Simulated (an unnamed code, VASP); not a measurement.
## Cross-check of HfS2 between VASP and the unnamed code

Aim: how closely do two programs agree when they are given the same cell, functional and k mesh? The two relaxations start from unlike cells of this crystal (the structure described is the unnamed code's start), so only their ends are compared.

Program: the unnamed code. Level of theory: plane waves, with VASP 6.6.1 beside it; PBE. Results are calculated unless marked as measured.

### 1. Set-up

The structure is trigonal, space group P-3m1 (No. 164). Conventional cell: a = 3.640 Å, b = 3.640 Å, c = 6.056 Å, α = 90.00°, β = 90.00°, γ = 120.00°. Hf has 6 S at 2.55 Å nearest. S has 3 Hf at 2.55 Å nearest. Farther neighbours and most contacts between anions are not listed.

### 2. The unnamed code: relaxation of cell and atoms, PBE

The unnamed code runs on its default PAW (the set named soft_2) files.

The relaxed volume is the usual yardstick between codes: in a stiff, nearly cubic crystal its relative difference is about their pressure difference at one cell divided by the bulk modulus.

File input.yaml:

```yaml
crystal:
  lattice:
    - [3.6396642972, 0.0, 0.0]
    - [-1.8198321486, 3.1520417426, 0.0]
    - [0.0, 0.0, 6.055562]
  atoms:
    - { symbol: Hf, position: [0.0, 0.0, 0.0] }
    - { symbol: S, position: [0.6666666667, 0.3333333333, 0.7609970984] }
    - { symbol: S, position: [0.3333333333, 0.6666666667, 0.2390029016] }
kpoints:
  mp_grid: { grid: [9, 9, 6] }
hamiltonian:
  xc: pbe
scf:
  occupations: { method: gaussian, width: 0.01 }
output:
  forces: true
  stress: true
  eigenvalues: true
relax:
  adjacent_minimum: "off"
  f_tol: 0.001
  max_steps: 60
  cell: { stress_tol: 0.01 }
```

On the command line:

```bash
> dft run input.yaml --threads 4 --pin off --max-ram 9216MiB --backend cpu --events-out ev --progress --plain --runs-dir out
```

Numbers of over 12 decimals in the logs are rounded to 6 here.

The log of the run:

```text
Engine: dft, aarch64-unknown-linux-gnu
Pseudopotentials: kind: paw
Pseudopotential: Hf, paw, valence charge 26, recommended cutoff 420 eV (normal), Hf.paw
Pseudopotential: S, paw, valence charge 6, recommended cutoff 420 eV (normal), S.paw
Functional definition: PBE
  parameter kappa = 0.804
  parameter beta = 0.066725
  exchange = pbe_x(kappa = kappa, mu = beta*pi^2/3)
  correlation = pbe_c(beta = beta)
Crystal: 3 atoms, lattice volume = 69.472 Å³
Basis set: ecut = 420 eV, 1317 PW (Γ), exchange–correlation on 50×50×90 points (8 copies of the dense FFT grid, shifted against one another)
Bands: 23, of which v1, the nominal top of the filled ones, is band 19 counted from 1 (18 counted from 0)
Symmetry: 12 space group operations
Space group: P-3m1 (ITA 164), of the structure as read, at distance tolerance 4.1e-5 Å
k-points: 62 of 486
Non-local potential: Hf, projectors of the file, l = 0: 3, l = 1: 2, l = 2: 2, l = 3: 3
Non-local potential: S, projectors of the file, l = 0: 2, l = 1: 2, l = 2: 2
PAW form: soft (Blöchl's): semilocal exchange-correlation on the pseudo side does not see the compensation charge
PAW one-centre angular grid: Hf, 590 points (default); XC on 64 Gauss nodes
PAW one-centre angular grid: S, 110 points (default); XC on 64 Gauss nodes
Initial density: superposition of atomic densities (neutral atoms: chi_scale 0, normalization atom), corrected by the library's trained network
Initial wavefunctions: pseudopotential atomic-orbital guess
Functional: x = pbe(κ = 0.804, μ = 0.219515), c = pbe(β = 0.066725)
SCF iter   1: F=—  HF=-17530.191972 eV  |F-HF|=—  |Δ(HF+E_count)|=         —  Δρ=1.35e-3  dr2=6.44e-4  ethr=1.77e-3  ⟨swp⟩=6.0  Hψ=6171  notcnv=0
preconditioner: auto → Resta (q_TF=auto, 2.467 Å⁻¹)  ε∞=5.3  [insulator: Δε(μ)=1.163 eV  Ē_g=11.714 eV  σ=0.010 eV  W_gap=1.00  n_scr=22 (ndim 8)  ℏωp=24.4 eV  f_vac=0.101  D(μ)=0.00/eV (n_scr^D=0)  ε∞_Penn≈5.3]
SCF iter   2: F=—  HF=-17530.191534 eV  |F-HF|=—  |Δ(HF+E_count)|=   4.38e-4  Δρ=8.02e-4  dr2=2.47e-4  ethr=1.70e-6  ⟨swp⟩=2.8  Hψ=3430  notcnv=0
SCF iter   3: F=—  HF=-17530.191878 eV  |F-HF|=—  |Δ(HF+E_count)|=   3.44e-4  Δρ=1.53e-4  dr2=3.63e-5  ethr=6.51e-7  ⟨swp⟩=2.0  Hψ=2601  notcnv=0
SCF iter   4: F=—  HF=-17530.191871 eV  |F-HF|=—  |Δ(HF+E_count)|=   7.00e-6  Δρ=9.96e-5  dr2=1.79e-5  ethr=9.54e-8  ⟨swp⟩=2.0  Hψ=2264  notcnv=0
SCF iter   5: F=—  HF=-17530.191878 eV  |F-HF|=—  |Δ(HF+E_count)|=   6.38e-6  Δρ=8.46e-5  dr2=9.86e-6  ethr=4.71e-8  ⟨swp⟩=2.0  Hψ=2301  notcnv=0
SCF iter   6: F=—  HF=-17530.191877 eV  |F-HF|=—  |Δ(HF+E_count)|=   5.83e-8  Δρ=2.25e-5  dr2=5.73e-7  ethr=2.59e-8  ⟨swp⟩=2.0  Hψ=2235  notcnv=0
SCF iter   7: F=-17530.191878 eV  HF=-17530.191878 eV  |F-HF|=7.62e-9  |Δ(HF+E_count)|=   6.21e-7  Δρ=7.84e-6  dr2=9.07e-8  ethr=2.63e-10  ⟨swp⟩=3.5  Hψ=6329  notcnv=0
the search or the solves at the SCF's close seem to have found levels that the self-consistency loop had missed (the run counts 1). By its estimate they hold under 1e-12 electrons; where the run keeps them, the occupations were computed again with them
SCF 1 converged in 7 iterations: F = -17530.191878 eV  dr2 = 9.07e-8
  greatest PAW one-centre occupation: 0.999 electrons in one spin orbital (limit 2), on the Hf atom at site 0 (counted from 0), in its partial waves of l = 0
relax step   1: F+E_penalty+E_count = -17530.19187810 eV  Δ(F+E_penalty+E_count) = +0.000e0 eV  max|allowed force component| = 1.162e-4 eV/Å  Δτ_max = 0.0000 Å  P = +0.852 GPa  Ω = 69.472 Å³  (7 SCF iters, dr2 threshold 1.00e-7 eV, accepted)
[...]
relax step  11: F+E_penalty+E_count = -17530.21213927 eV  Δ(F+E_penalty+E_count) = +2.289e-5 eV  max|allowed force component| = 3.721e-4 eV/Å  Δτ_max = 0.0033 Å  P = +0.001 GPa  Ω = 79.203 Å³  energy of the carried Pulay correction = -2.557e-4 eV  (7 SCF iters, dr2 threshold 1.90e-9 eV, accepted)
[...]
relax step  12: F+E_penalty+E_count = -17530.21213410 eV  Δ(F+E_penalty+E_count) = +5.162e-6 eV  max|allowed force component| = 2.653e-5 eV/Å  Δτ_max = 0.0006 Å  P = +0.001 GPa  Ω = 79.242 Å³  energy of the carried Pulay correction = -2.610e-4 eV  (8 SCF iters, accepted)
[...]
relax step  13: F+E_penalty+E_count = -17530.21239641 eV  Δ(F+E_penalty+E_count) = -2.623e-4 eV  max|allowed force component| = 8.943e-5 eV/Å  Δτ_max = 0.0000 Å  P = -0.001 GPa  Ω = 79.242 Å³  stress off target by 1.93e-3 GPa  SCF on the basis re-selected at this cell (its energy is not comparable with the rows above)  (7 SCF iters)
basis re-selected at this cell: Δ(F+E_penalty+E_count) = -2.623e-4 eV, ΔP = -0.002 GPa vs the last step (what re-selecting the basis moved, of the pressure what is left beyond the Pulay correction that the steps carried, after the strain that the cell walked since its last selection, with what the two solves' SCF thresholds leave and, on support functions, any second-order correction that the steps lacked; it is no measure of the basis error at this ecutwfc). The dense FFT grid was sized anew with the basis: this SCF ran on 25×25×48 points, the steps before it on 25×25×45, so part of this shift can come from that change (see relax.cell in the input reference). [rest of the remark cut]
SCF converged after 7 iterations
Free energy (F): -17530.212396 eV
Harris-Foulkes:  -17530.212396 eV  (|F-HF|=0.00e0)
Internal energy: -17530.212396 eV  (E = F + TS)
E sigma→0 (E₀):  -17530.212396 eV
Fermi energy:    7.191599 eV
--- Per-component energies (eV) ---
  E_band       = -299.270665
  E_kinetic    = 633.017021
  E_local      = -9599.178028  (includes V_loc(G=0)·N_el)
  E_nonlocal   = -1187.010081
  E_hartree    = 4439.171585
  E_xc         = -493.573017
  E_vxc        = -440.054163  (∫ρ·V_xc dr)
  E_paw        = -8127.192403  (= ΣΔE_a)
  E_vpaw       = 1415.611473  (= ΣTr[D̂ρ^β])
  E_aug_tail   = 0.000002  (compensation charges beyond the density's cutoff)
  E_ewald      = -3195.447476
  E_smearing   = -0.000000  (= −TS)
  E_closure    = -0.000000  (closes the sum)
  Σ components = -17530.212396   (vs F -17530.212396, Δ=0.00e0)
--- Forces (eV/Å), atoms counted from 1 ---
  atom   1  Hf    -0.00000000     0.00000000     0.00000000
  atom   2  S      0.00000000     0.00000000     0.00008943
  atom   3  S     -0.00000000    -0.00000000    -0.00008943
  max |Σ_I F_I| component: 1.36e-20 eV/Å
--- Stress (GPa, compression-positive) ---
       -0.001932       0.000000      -0.000000
        0.000000      -0.001932       0.000000
        0.000000       0.000000       0.000415
  P = ⅓ Tr σ = -0.0012 GPa (-0.012 kbar)
--- Band table (eV; the first three rows and the last of 62) ---
  k-point 0: bands = [... 15 lower, 3.9472, 6.0805, 6.5547, 6.5547, 8.6238, 8.6238, 9.2647, 11.7685]
  k-point 1: bands = [... 15 lower, 3.9483, 5.9028, 6.5505, 6.5505, 8.6224, 8.6224, 9.3330, 12.0048]
  k-point 2: bands = [... 15 lower, 3.9505, 5.5594, 6.5421, 6.5421, 8.6196, 8.6196, 9.4355, 12.2676]
  k-point 61: bands = [... 15 lower, 3.1568, 4.7519, 4.7748, 4.7748, 9.3582, 10.1001, 10.1001, 12.5940]
--- Relaxed structure (11 steps of the walk, 11 accepted, 2 SCFs on fresh bases) ---
  F+E_penalty+E_count = -17530.21239641 eV   max|allowed force component| = 8.943e-5 eV/Å   (the final SCF, on the basis selected at the relaxed cell)
  cell:  # Å, volume = 79.2423 Å³
    - [3.651960, 0, 0]
    - [-1.825980, 3.162690, 0]
    - [0, 0, 6.860794]
  atoms:
    - { symbol: Hf, position: [0, 0, 0] }
    - { symbol: S, position: [0.666667, 0.333333, 0.789177] }
    - { symbol: S, position: [0.333333, 0.666667, 0.210823] }
```

The job ended after 18 s (4 threads of Arm Neoverse V2, shared host; peak memory 0.45 GiB).

### 3. VASP: relaxation of cell and atoms, PBE

Its own start cell and the same functional, mesh and smearing now go to VASP, with its own data sets.

Lines of VASP's logs that name or quote its potential files are left out.

File INCAR:

```
SYSTEM = HfS2
PREC = Accurate
ENCUT = 500
EDIFF = 1E-07
NELM = 120
ISMEAR = 0
SIGMA = 0.01
LREAL = .FALSE.
ALGO = Normal
GGA = PE
NBANDS = 17
LASPH = .TRUE.
LORBIT = 11
LWAVE = .FALSE.
LCHARG = .FALSE.
ISIF = 3
IBRION = 2
NSW = 80
EDIFFG = -0.005
GGA_COMPAT = .FALSE.
NELMIN = 4
EFERMI = MIDGAP
KPAR = 2
```

File POSCAR:

```
HfS2
1.0
    3.6438191300      0.0000000000      0.0000000000
   -1.8219095650      3.1556404497      0.0000000000
    0.0000000000      0.0000000000      6.6750965506
Hf S
1 2
Direct
    0.0000000000      0.0000000000      0.0000000000
    0.6666667195      0.3333334391      0.7836724709
    0.3333332805      0.6666665609      0.2163275291
```

File KPOINTS:

```
Automatic mesh
0
Gamma
9 9 6
0 0 0
```

The projector-augmented-wave data sets are Hf_pv and S (PBE family, release 64).

On the command line:

```bash
> mpirun -np 2 vasp_std
```

The log of the run:

```text
[banner, memory and clock lines left out]
running    2 mpi-ranks, on    1 nodes
 distrk:  each k-point on    1 cores,    2 groups
 distr:  one band on    1 cores,    1 groups

 POSCAR found type information on POSCAR HfS
 POSCAR found :  2 types and       3 ions
 LDA part: xc-table for (Slater+PW92), standard interpolation
 POSCAR, INCAR and KPOINTS ok, starting setup
 FFT: planning ... GRIDC
 FFT: planning ... GRID_SOFT
 FFT: planning ... GRID
 WAVECAR not read
 entering main loop
       N       E                     dE             d eps       ncg     rms          rms(c)
DAV:   1     0.958701263349E+02    0.95870E+02   -0.10646E+04  2116   0.109E+03
DAV:   2    -0.185960409490E+02   -0.11447E+03   -0.11140E+03  2755   0.236E+02
DAV:   3    -0.247145174232E+02   -0.61185E+01   -0.61008E+01  2819   0.488E+01
DAV:   4    -0.248002882704E+02   -0.85771E-01   -0.85712E-01  2925   0.662E+00
DAV:   5    -0.248023420390E+02   -0.20538E-02   -0.20529E-02  2955   0.946E-01    0.484E+01
DAV:   6    -0.230322273756E+02    0.17701E+01   -0.48983E+00  2447   0.107E+01    0.363E+01
DAV:   7    -0.230003489936E+02    0.31878E-01   -0.17765E+00  2854   0.766E+00    0.338E+00
DAV:   8    -0.229337702832E+02    0.66579E-01   -0.31871E-01  2505   0.316E+00    0.180E+00
DAV:   9    -0.229311065531E+02    0.26637E-02   -0.27482E-02  2862   0.102E+00    0.780E-01
DAV:  10    -0.229312403626E+02   -0.13381E-03   -0.33416E-03  2714   0.302E-01    0.350E-01
DAV:  11    -0.229313242732E+02   -0.83911E-04   -0.16139E-04  2667   0.884E-02    0.150E-01
DAV:  12    -0.229313330241E+02   -0.87509E-05   -0.33246E-05  2586   0.331E-02    0.371E-02
DAV:  13    -0.229313378014E+02   -0.47772E-05   -0.10739E-05  2517   0.191E-02    0.140E-02
DAV:  14    -0.229313383998E+02   -0.59838E-06   -0.14478E-06  2875   0.818E-03    0.570E-03
DAV:  15    -0.229313384854E+02   -0.85636E-07   -0.96914E-08  2131   0.195E-03
   1 F= -.22931338E+02 E0= -.22931338E+02  d E =-.229313E+02
 curvature:   0.00 expect dE= 0.000E+00 dE for cont linesearch  0.000E+00
 trial: gam= 0.00000 g(F)=  0.444E-06 g(S)=  0.708E-05 ort = 0.000E+00 (trialstep = 0.100E+01)
 search vector abs. value=  0.752E-05
 bond charge predicted
       N       E                     dE             d eps       ncg     rms          rms(c)
DAV:   1    -0.229313604541E+02   -0.22054E-04   -0.61276E-04  2636   0.164E-01    0.550E-02
DAV:   2    -0.229313458173E+02    0.14637E-04   -0.29382E-05  2615   0.351E-02    0.178E-02
DAV:   3    -0.229313410671E+02    0.47502E-05   -0.83637E-06  2666   0.169E-02    0.103E-02
DAV:   4    -0.229313401704E+02    0.89665E-06   -0.12593E-06  2999   0.706E-03    0.105E-02
DAV:   5    -0.229313395824E+02    0.58809E-06   -0.13763E-07  1791   0.244E-03    0.182E-03
DAV:   6    -0.229313394615E+02    0.12081E-06   -0.28398E-08  1256   0.119E-03    0.416E-04
DAV:   7    -0.229313394525E+02    0.90631E-08   -0.55717E-09  1220   0.541E-04
   2 F= -.22931339E+02 E0= -.22931339E+02  d E =-.967082E-06
 trial-energy change:   -0.000001  1 .order   -0.000002   -0.000008    0.000004
 step:   0.5491(harm=  0.6577)  dis= 0.00006  next Energy=   -22.931340 (dE=-0.193E-05)
 bond charge predicted
       N       E                     dE             d eps       ncg     rms          rms(c)
DAV:   1    -0.229313441893E+02   -0.47278E-05   -0.12536E-04  2605   0.741E-02    0.253E-02
DAV:   2    -0.229313410718E+02    0.31175E-05   -0.59881E-06  2606   0.159E-02    0.808E-03
DAV:   3    -0.229313401366E+02    0.93524E-06   -0.17319E-06  2703   0.767E-03    0.481E-03
DAV:   4    -0.229313401205E+02    0.16079E-07   -0.22995E-07  2360   0.315E-03
   3 F= -.22931340E+02 E0= -.22931340E+02  d E =-.163511E-05
 curvature:  -0.30 expect dE=-0.752E-06 dE for cont linesearch -0.121E-10
 trial: gam= 0.33579 g(F)=  0.448E-06 g(S)=  0.210E-05 ort = 0.176E-07 (trialstep = 0.910E+00)
 search vector abs. value=  0.340E-05
 reached required accuracy - stopping structural energy minimisation
```

From OUTCAR (step 3):

```text
ion  position               nearest neighbor table
   1  0.000  0.000  0.000-   3 2.55   2 2.55   2 2.55   3 2.55   2 2.55   3 2.55
   2  0.667  0.333  0.784-   1 2.55   1 2.55   1 2.55
   3  0.333  0.667  0.216-   1 2.55   1 2.55   1 2.55

  LATTYP: Found a hexagonal cell.
 ALAT       =     3.6438191300
 C/A-ratio  =     1.8318956876

 Subroutine GETGRP returns: Found 12 space group operations
 (whereof 12 operations were pure point group operations)

The static configuration has the point symmetry D_3d.

 Found     62 irreducible k-points:

   k-points           NKPTS =     62   k-points in BZ     NKDIM =     62   number of bands    NBANDS=     17

   dimension x,y,z NGX =    28 NGY =   28 NGZ =   50
   dimension x,y,z NGXF=    56 NGYF=   56 NGZF=  100

   ENCUT  =  500.0 eV  36.75 Ry    6.06 a.u.   6.64  6.64 12.17*2*pi/ulx,y,z

   NELECT =      22.0000    total number of electrons

 k-points in reciprocal lattice and weights: Automatic mesh
   0.00000000  0.00000000  0.00000000       0.002
   0.11111111  0.00000000  0.00000000       0.012
   0.22222222  0.00000000  0.00000000       0.012
   0.33333333  0.00000000  0.00000000       0.012
   0.44444444  0.00000000  0.00000000       0.012
   0.11111111  0.11111111  0.00000000       0.012
   0.22222222  0.11111111  0.00000000       0.025
   0.33333333  0.11111111  0.00000000       0.025
   0.44444444  0.11111111  0.00000000       0.012
[...]
0.33333333  0.22222222  0.50000000       0.025
   0.33333333  0.33333333  0.50000000       0.004

 average (electrostatic) potential at core
       1 -40.5304       2 -88.3876       3 -88.3876

 E-fermi :   2.5778

 k-point     1 :       0.0000    0.0000    0.0000
  band No.  band energies     occupation
    ...
      7      -0.6575      2.00000
      8      -0.6575      2.00000
      9       1.5301      2.00000
     10       1.9446      2.00000
     11       1.9446      2.00000
     12       4.0278      0.00000
     13       4.0278      0.00000
     14       4.6556      0.00000
     15       7.2565      0.00000
     16       7.6254      0.00000
    ...

 k-point     2 :       0.1111    0.0000    0.0000
  band No.  band energies     occupation
    ...
      7      -0.8825      2.00000
      8      -0.5856      2.00000
      9       1.1223      2.00000
     10       1.6274      2.00000
     11       1.6918      2.00000
     12       4.0334      0.00000
     13       4.4304      0.00000
     14       4.8909      0.00000
     15       7.1189      0.00000
     16       7.5686      0.00000
    ...

 k-point     3 :       0.2222    0.0000    0.0000
  band No.  band energies     occupation
    ...
      7      -1.1935      2.00000
      8      -0.4372      2.00000
      9      -0.2198      2.00000
     10       1.1438      2.00000
     11       1.6493      2.00000
     12       3.7569      0.00000
     13       5.1194      0.00000
     14       5.3901      0.00000
     15       7.1544      0.00000
     16       7.6186      0.00000
    ...

  Total       -0.0075245     -0.0075245      0.0041329     -0.0000000      0.0000000      0.0000000
  in kB       -0.1570294     -0.1570295      0.0862505     -0.0000000      0.0000000      0.0000000
  external PRESSURE =      -0.0759361 kB  Pullay stress =       0.0000000 kB

  energy-cutoff  :      500.00
  volume of cell :       76.77
      direct lattice vectors                 reciprocal lattice vectors
     3.643937121  0.000000000  0.000000000     0.274428446  0.158441311 -0.000000000
    -1.821968561  3.155742633  0.000000000     0.000000000  0.316882622 -0.000000000
    -0.000000000  0.000000000  6.676294578     0.000000000  0.000000000  0.149783684

 POSITION                                       TOTAL-FORCE (eV/Angst)
 -----------------------------------------------------------------------------------
     -1.82197      3.15574      0.00000         0.000000      0.000000      0.000000
      1.82197      1.05191      5.23197        -0.000000      0.000000      0.002154
      0.00000      2.10383      1.44432         0.000000     -0.000000     -0.002154
 -----------------------------------------------------------------------------------
    total drift:                               -0.000000      0.000000     -0.000000

  FREE ENERGIE OF THE ION-ELECTRON SYSTEM (eV)
  ---------------------------------------------------
  free  energy   TOTEN  =       -22.9313401205 eV

  energy  without entropy=      -22.9313401205  energy(sigma->0) =      -22.93134012

 reached required accuracy - stopping structural energy minimisation

 total charge
# of ion       s       p       d       tot
------------------------------------------
    1        0.309   6.518   1.417   8.244
    2        1.341   2.428   0.000   3.769
    3        1.341   2.428   0.000   3.769
--------------------------------------------------
tot          2.991  11.374   1.417  15.781

[... 3 further parts left out ...]
```

CONTCAR:

```
HfS2
   1.00000000000000
     3.6439371214349161    0.0000000000000000    0.0000000000000000
    -1.8219685607174581    3.1557426333302243    0.0000000000000000
    -0.0000000000000000    0.0000000000000000    6.6762945782554661
  Hf              S
     1     2
Direct
     0.0000000000000000    1.0000000000000000    0.0000000000000000
     0.6666667195000002    0.3333334391000022    0.7836639545145260
     0.3333332804999998    0.6666665608999978    0.2163360454854740
```

Harder data sets than Hf_pv exist (the GW ones), and pressures, volumes and forces can shift noticeably with them.

### 4. Side by side

Known differences besides the potentials themselves: the data sets hold 38 valence electrons in the unnamed code (on its default PAW (the set named soft_2) files) and 22 in VASP; the cutoff is 420 eV in the unnamed code and 500 eV in VASP; the unnamed code adds a Pulay correction to the stress that steers its cell, VASP none. Total energies have different zeros and are not compared.

Both answers:

| quantity | unnamed code | VASP | difference |
| --- | --- | --- | --- |
| volume (Å³) | 79.24 | 76.77 | +3.22 % |
| edge a after relaxation, in the typed setting (Å) | 3.652 | 3.644 | +0.22 % |
| edge c after relaxation, in the typed setting (Å) | 6.861 | 6.676 | +2.76 % |

### 5. What came out

* difference in volume (relaxation of cell and atoms, PBE): 3.2 %

What this shows: The difference in volume is 3.2 % (relaxation of cell and atoms, PBE), beyond the 1.2 % picked in this series as the mark of a large difference, as far as the stopping tolerances let one tell. The data sets hold unlike numbers of valence electrons (38 in the unnamed code and 22 in VASP), so part of the differences may come from the potentials. What causes the difference of the relaxation of cell and atoms, PBE pair stays open here. 1 further pair of this series is not shown here. Such differences can come from data sets, numerical settings and the points named under the comparisons, not from the functional's error against experiment.

[Lines on the potential files, build, host, timing and source positions are cut from VASP's logs without a mark.]

[Logs are printed without paths, hosts, clocks, repeated set-up lines and the standing remarks that a program may print on its own settings, such as how far it seeks lower states.]

[Hosts, paths, dates, database ids (printed as entryN), source tags and the programs' standing remarks are cut or masked in the printed files.]

[VASP runs that did not converge can be left out without a line of their own.]
